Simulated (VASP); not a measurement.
# ZrSeS in VASP: reference runs

Aim: a first look at ZrSeS with PBE, on the cell as given.

All numbers are computed with VASP 6.6.1; they aren't measurements. Logs are shortened: lines on timing, memory, paths and dates and some standing lists are left out, and cuts for length are marked.

### Step 1. The cell of the first run

The cell holds a slab with vacuum, 6 atoms: a = 3.750 Å, b = 3.750 Å, c = 24.232 Å, α = 90.00°, β = 90.00°, γ = 120.00°.

### Step 2. Single point, PBE (the (0 0 1) slab of ZrSeS, cut from the database cell, not relaxed)

INCAR reads:

```
SYSTEM = ZrSeS
ALGO     = Normal         ! electronic algorithm
DIPOL    = 0.5 0.5 0.502
EDIFF    = 1E-7           ! SCF threshold, eV
ENCUT    = 520            ! plane-wave cutoff, eV
GGA      = PE             ! functional
IDIPOL   = 3            
ISIF     = 2              ! what is computed and relaxed
ISMEAR   = -1             ! smearing method
LASPH    = .TRUE.         ! aspherical terms in the spheres
LCHARG   = .FALSE.        ! write CHGCAR
LDIPOL   = .TRUE.       
LREAL    = .FALSE.        ! projectors in reciprocal space
LWAVE    = .FALSE.        ! write WAVECAR
NBANDS   = 33             ! bands
NELM     = 60             ! most SCF steps
PREC     = Accurate       ! precision mode
SIGMA    = 0.05           ! smearing width, eV
```

KPOINTS reads:

```
k-points
0
G
  8 8 1
  0 0 0
```

POSCAR reads:

```
ZrSeS
1.0
    3.7500238339      0.0000000000      0.0000000000
   -1.8750119170      3.2476159049      0.0000000000
    0.0000000000      0.0000000000     24.2321087880
Se Zr S
2 2 2
Direct
    0.3333333300      0.6666666600      0.3095066990
    0.3333333300      0.6666666600      0.5668025434
    0.6666666700      0.3333333400      0.3761800593
    0.6666666700      0.3333333400      0.6334759038
    0.0000000000      0.0000000000      0.4331974566
    0.0000000000      0.0000000000      0.6904933010
```

Potentials or basis: VASP PAW PBE potentials, release 64 (Se, Zr_sv, S).

Command:

```
cat potpaw_PBE.64/Se/POTCAR potpaw_PBE.64/Zr_sv/POTCAR potpaw_PBE.64/S/POTCAR > POTCAR
mpirun -np 1 vasp_std > vasp.out
```

OUTCAR:

```text
SYSTEM = ZrSeS
   EDIFF = 1E-7
   ENCUT = 520
   GGA = PE
   ISIF = 2
   ISMEAR = -1
   LASPH = .TRUE.
   LREAL = .FALSE.
   NELM = 60
   PREC = Accurate

 ion  position               nearest neighbor table
   1  0.333  0.667  0.310-   3 2.70   3 2.70   3 2.70
   2  0.333  0.667  0.567-   4 2.70   4 2.70   4 2.70
   3  0.667  0.333  0.376-   5 2.57   5 2.57   5 2.57   1 2.70   1 2.70   1 2.70
   4  0.667  0.333  0.633-   6 2.57   6 2.57   6 2.57   2 2.70   2 2.70   2 2.70
   5  0.000  0.000  0.433-   3 2.57   3 2.57   3 2.57
   6  0.000  0.000  0.690-   4 2.57   4 2.57   4 2.57

  LATTYP: Found a hexagonal cell.
 ALAT       =     3.7500238339
 C/A-ratio  =     6.4618546071

  Lattice vectors:

 A1 = (   3.7500238339,   0.0000000000,   0.0000000000)
 A2 = (  -1.8750119170,   3.2476159049,   0.0000000000)
 A3 = (   0.0000000000,   0.0000000000,  24.2321087880)

Analysis of symmetry for initial positions (statically):
=====================================================================
 Subroutine PRICEL returns:
 Original cell was already a primitive cell.

 Routine SETGRP: Setting up the symmetry group for a
 hexagonal supercell.

 Subroutine GETGRP returns: Found  6 space group operations
 (whereof  6 operations were pure point group operations)
 out of a pool of 24 trial point group operations.

The static configuration has the point symmetry C_3v.

Analysis of symmetry for dynamics (positions and initial velocities):
=====================================================================
 Subroutine PRICEL returns:
 Original cell was already a primitive cell.

 Routine SETGRP: Setting up the symmetry group for a
 hexagonal supercell.

 Subroutine GETGRP returns: Found  6 space group operations
 (whereof  6 operations were pure point group operations)
 out of a pool of 24 trial point group operations.

The dynamic configuration has the point symmetry C_3v.

 Subroutine INISYM returns: Found  6 space group operations
 (whereof  6 operations are pure point group operations),
 and found     1 'primitive' translations

----------------------------------------------------------------------------------------

                                     Primitive cell

  volume of cell :     295.1141

  direct lattice vectors                    reciprocal lattice vectors
     3.750023834  0.000000000  0.000000000     0.266664972  0.153959093  0.000000000
    -1.875011917  3.247615905  0.000000000     0.000000000  0.307918187  0.000000000
     0.000000000  0.000000000 24.232108788     0.000000000  0.000000000  0.041267560

  length of vectors
     3.750023834  3.750023834 24.232108788     0.307918187  0.307918187  0.041267560

  position of ions in fractional coordinates (direct lattice)
     0.333333330  0.666666660  0.309506699
     0.333333330  0.666666660  0.566802543
     0.666666670  0.333333340  0.376180059
     0.666666670  0.333333340  0.633475904
     0.000000000  0.000000000  0.433197457
     0.000000000  0.000000000  0.690493301

  ion indices of the primitive-cell ions
   primitive index   ion index
                 1           1
                 2           2
                 3           3
                 4           4
                 5           5
                 6           6

----------------------------------------------------------------------------------------

 KPOINTS: k-points

Automatic generation of k-mesh.
 Grid dimensions read from file:
 generate k-points for:    8    8    1

 Generating k-lattice:

  Cartesian coordinates                     Fractional coordinates (reciprocal lattice)
     0.033333121  0.019244887  0.000000000     0.125000000  0.000000000  0.000000000
     0.000000000  0.038489773  0.000000000     0.000000000  0.125000000  0.000000000
     0.000000000  0.000000000  0.041267560     0.000000000  0.000000000  1.000000000

  Length of vectors
     0.038489773  0.038489773  0.041267560

  Shift w.r.t. Gamma in fractional coordinates (k-lattice)
     0.000000000  0.000000000  0.000000000

 Subroutine IBZKPT returns following result:
 ===========================================

 Found     10 irreducible k-points:

 Following reciprocal coordinates:
            Coordinates               Weight
  0.000000  0.000000  0.000000      1.000000
  0.125000 -0.000000  0.000000      6.000000
  0.250000 -0.000000  0.000000      6.000000
  0.375000  0.000000  0.000000      6.000000
  0.500000 -0.000000  0.000000      3.000000
  0.125000  0.125000  0.000000      6.000000
  0.250000  0.125000  0.000000     12.000000
  0.375000  0.125000  0.000000     12.000000
  0.250000  0.250000  0.000000      6.000000
  0.375000  0.250000  0.000000      6.000000
   k-points           NKPTS =     10   k-points in BZ     NKDIM =     10   number of bands    NBANDS=     33
   number of dos      NEDOS =    301   number of ions     NIONS =      6
   total plane-waves  NPLWV = 141120
   dimension x,y,z NGX =    28 NGY =   28 NGZ =  180
   dimension x,y,z NGXF=    56 NGYF=   56 NGZF=  360
   ions per type =               2   2   2
   NGX,Y,Z   is equivalent  to a cutoff of  12.41, 12.41, 12.35 a.u.
   NGXF,Y,Z  is equivalent  to a cutoff of  24.83, 24.83, 24.70 a.u.
 SYSTEM =  ZrSeS
   PREC   = accura    normal or accurate (medium, high low for compatibility)
   ISTART =      0    job   : 0-new  1-cont  2-samecut
   ICHARG =      2    charge: 1-file 2-atom 10-const
   ISPIN  =      1    spin polarized calculation?
   LNONCOLLINEAR =      F non collinear calculations
   LSORBIT =      F    spin-orbit coupling
   LASPH  =      T    aspherical Exc in radial PAW
   ENCUT  =  520.0 eV  38.22 Ry    6.18 a.u.   6.97  6.97 45.06*2*pi/ulx,y,z
   NELM   =     60;   NELMIN=  2; NELMDL= -5     # of ELM steps
   EDIFF  = 0.1E-06   stopping-criterion for ELM
   LREAL  =      F    real-space projection
   EDIFFG = 0.1E-05   stopping-criterion for IOM
   NSW    =      0    number of steps for IOM
   IBRION =     -1    ionic relax: 0-MD 1-quasi-New 2-CG
   NFREE  =      0    steps in history (QN), initial steepest desc. (CG)
   ISIF   =      2    stress and relaxation
   ISYM   =      2    0-nonsym 1-usesym 2-fastsym
   POTIM  = 0.5000    time-step for ionic-motion
   TEBEG  =    0.0;   TEEND  =   0.0 temperature during run
   PSTRESS=    0.0 pullay stress
   NELECT =      48.0000    total number of electrons
   NUPDOWN=      -1.0000    fix difference up-down
   EMIN   =  10.00;   EMAX   =-10.00  energy-range for DOS
   EFERMI =   0.00;   METHOD = LEGACY
   ISMEAR =    -1;   SIGMA  =   0.05  broadening in eV -4-tet -1-fermi 0-gaus
   EFERMI_NEDOS =   21; number of points for ismear=-14 and -15
   IALGO  =     38    algorithm
   IMIX   =      4    mixing-type and parameters
     AMIX     =   0.40;   BMIX     =  1.00
     AMIX_MAG =   1.60;   BMIX_MAG =  1.00
  volume/ion in A,a.u.               =      49.19       331.92
  Fermi-wavevector in a.u.,A,eV,Ry     =   0.893632  1.688719 10.865310  0.798578
  Thomas-Fermi vector in A             =   2.015734
   LORBIT       =      0    0 simple, 1 ext, 2 COOP (PROOUT), +10 PAW based schemes
   GGA     = PE    functional components
   LHFCALC =     F    Hartree Fock is set to
   AEXX    =    0.0000 exact exchange contribution
   IVDW    =     0    specifies the selected vdW correction
   LEPSILON=     F    determine dielectric tensor
   LRPA    =     F    only Hartree local field effects (RPA)
 non-spin polarized calculation
  energy-cutoff  :      520.00
  volume of cell :      295.11
 maximum number of plane-waves:      7977
 NGX is ok and might be reduce to    28
   NGX = 13   NGY = 13   NGZ = 91

 dipolmoment           0.000000      0.000000      0.000751 electrons x Angstroem

 number of electron      48.0000002 magnetization

 dipolmoment           0.000000      0.000000     -0.003231 electrons x Angstroem

 Free energy of the ion-electron system (eV)
  ---------------------------------------------------
  ext. energy  EPLUGINS =         0.00000000
  ---------------------------------------------------
  free energy    TOTEN  =       -41.02611809 eV

  energy without entropy =      -41.02605909  energy(sigma->0) =      -41.02608859

 E-fermi :  -0.4422     XC(G=0):  -5.1315

 val. band max:       -0.7984338573   @ k =   0.0000   0.0000   0.0000
 cond. band min:      -0.0569307273   @ k =   0.5000  -0.0000   0.0000
 fundamental gap:      0.7415031300
 Fermi energy:        -0.4421815997

 k-point     1 :       0.0000    0.0000    0.0000
  band No.  band energies     occupation
      1     -50.1028      2.00000
      2     -50.0766      2.00000
      3     -28.1500      2.00000
      4     -28.1238      2.00000
      5     -28.0255      2.00000
      6     -28.0255      2.00000
[... 25 lines left out ...]
     32       3.9181      0.00000
     33       4.0867      0.00000

 k-point     2 :       0.1250   -0.0000    0.0000
  band No.  band energies     occupation
      1     -50.1007      2.00000
      2     -50.0745      2.00000
      3     -28.1432      2.00000
      4     -28.1170      2.00000
      5     -28.0565      2.00000
      6     -28.0322      2.00000
[... 25 lines left out ...]
     32       3.3640      0.00000
     33       3.8023      0.00000
[... 250 lines left out ...]
     32       3.5125      0.00000
     33       4.4775      0.00000

 k-point    10 :       0.3750    0.2500    0.0000
  band No.  band energies     occupation
      1     -50.0873      2.00000
      2     -50.0610      2.00000
      3     -28.1941      2.00000
      4     -28.1686      2.00000
      5     -28.1365      2.00000
      6     -28.1109      2.00000
[... 25 lines left out ...]
     32       3.7357      0.00000
     33       4.1710      0.00000

------------------------ aborting loop because EDIFF is reached ----------------------------------------

 vacuum level on the upper side and lower side of the slab       (xc-potential included)        -0.086        -0.034

  FORCE on cell =-STRESS in cart. coord.  units (eV):
  Direction    XX          YY          ZZ          XY          YZ          ZX
  --------------------------------------------------------------------------------------
  -------------------------------------------------------------------------------------
  Total        0.1422014      0.1422014      0.9789452     -0.0000000      0.0000000      0.0000000
  in kB        0.7720128      0.7720128      5.3147038     -0.0000000      0.0000000      0.0000000
  external PRESSURE =       2.2862431 kB  Pullay stress =       0.0000000 kB

 VOLUME and BASIS-vectors are now :
 -----------------------------------------------------------------------------
  energy-cutoff  :      520.00
  volume of cell :      295.11
      direct lattice vectors                 reciprocal lattice vectors
     3.750023834  0.000000000  0.000000000     0.266664972  0.153959093  0.000000000
    -1.875011917  3.247615905  0.000000000     0.000000000  0.307918187  0.000000000
     0.000000000  0.000000000 24.232108788     0.000000000  0.000000000  0.041267560

 POSITION                                       TOTAL-FORCE (eV/Angst)
 -----------------------------------------------------------------------------------
     -0.00000      2.16508      7.50000         0.000000      0.000000     -0.189896
     -0.00000      2.16508     13.73482        -0.000000      0.000000     -0.141451
      1.87501      1.08254      9.11564        -0.000000     -0.000000      0.104810
      1.87501      1.08254     15.35046         0.000000     -0.000000      0.138396
      0.00000      0.00000     10.49729         0.000000     -0.000000      0.027949
      0.00000      0.00000     16.73211         0.000000     -0.000000      0.060192
 -----------------------------------------------------------------------------------
    total drift:                               -0.000000     -0.000060     -0.000071

  FREE ENERGIE OF THE ION-ELECTRON SYSTEM (eV)
  ---------------------------------------------------
  free  energy   TOTEN  =       -41.0261180894 eV

  energy  without entropy=      -41.0260590931  energy(sigma->0) =      -41.02608859

 vacuum level on the upper side and lower side of the slab         5.020         5.073
```

Run time: 3.6 min. Hardware: 1 thread of AMD EPYC 7R13 (Zen 3), shared host; peak memory 0.38 GiB.

Results:

```yaml
Free_energy: -41.0261 eV
Largest_force: 0.190 eV/Å
Band_gap_on_the_k_mesh: 0.74 eV, indirect (least direct gap 1.26 eV)
```

Forces in eV/Å, atoms in the order of the input:
```
Se   0.000  0.000 -0.190
Se   0.000  0.000 -0.141
Zr   0.000  0.000  0.105
Zr   0.000  0.000  0.138
S    0.000  0.000  0.028
S    0.000  0.000  0.060
```
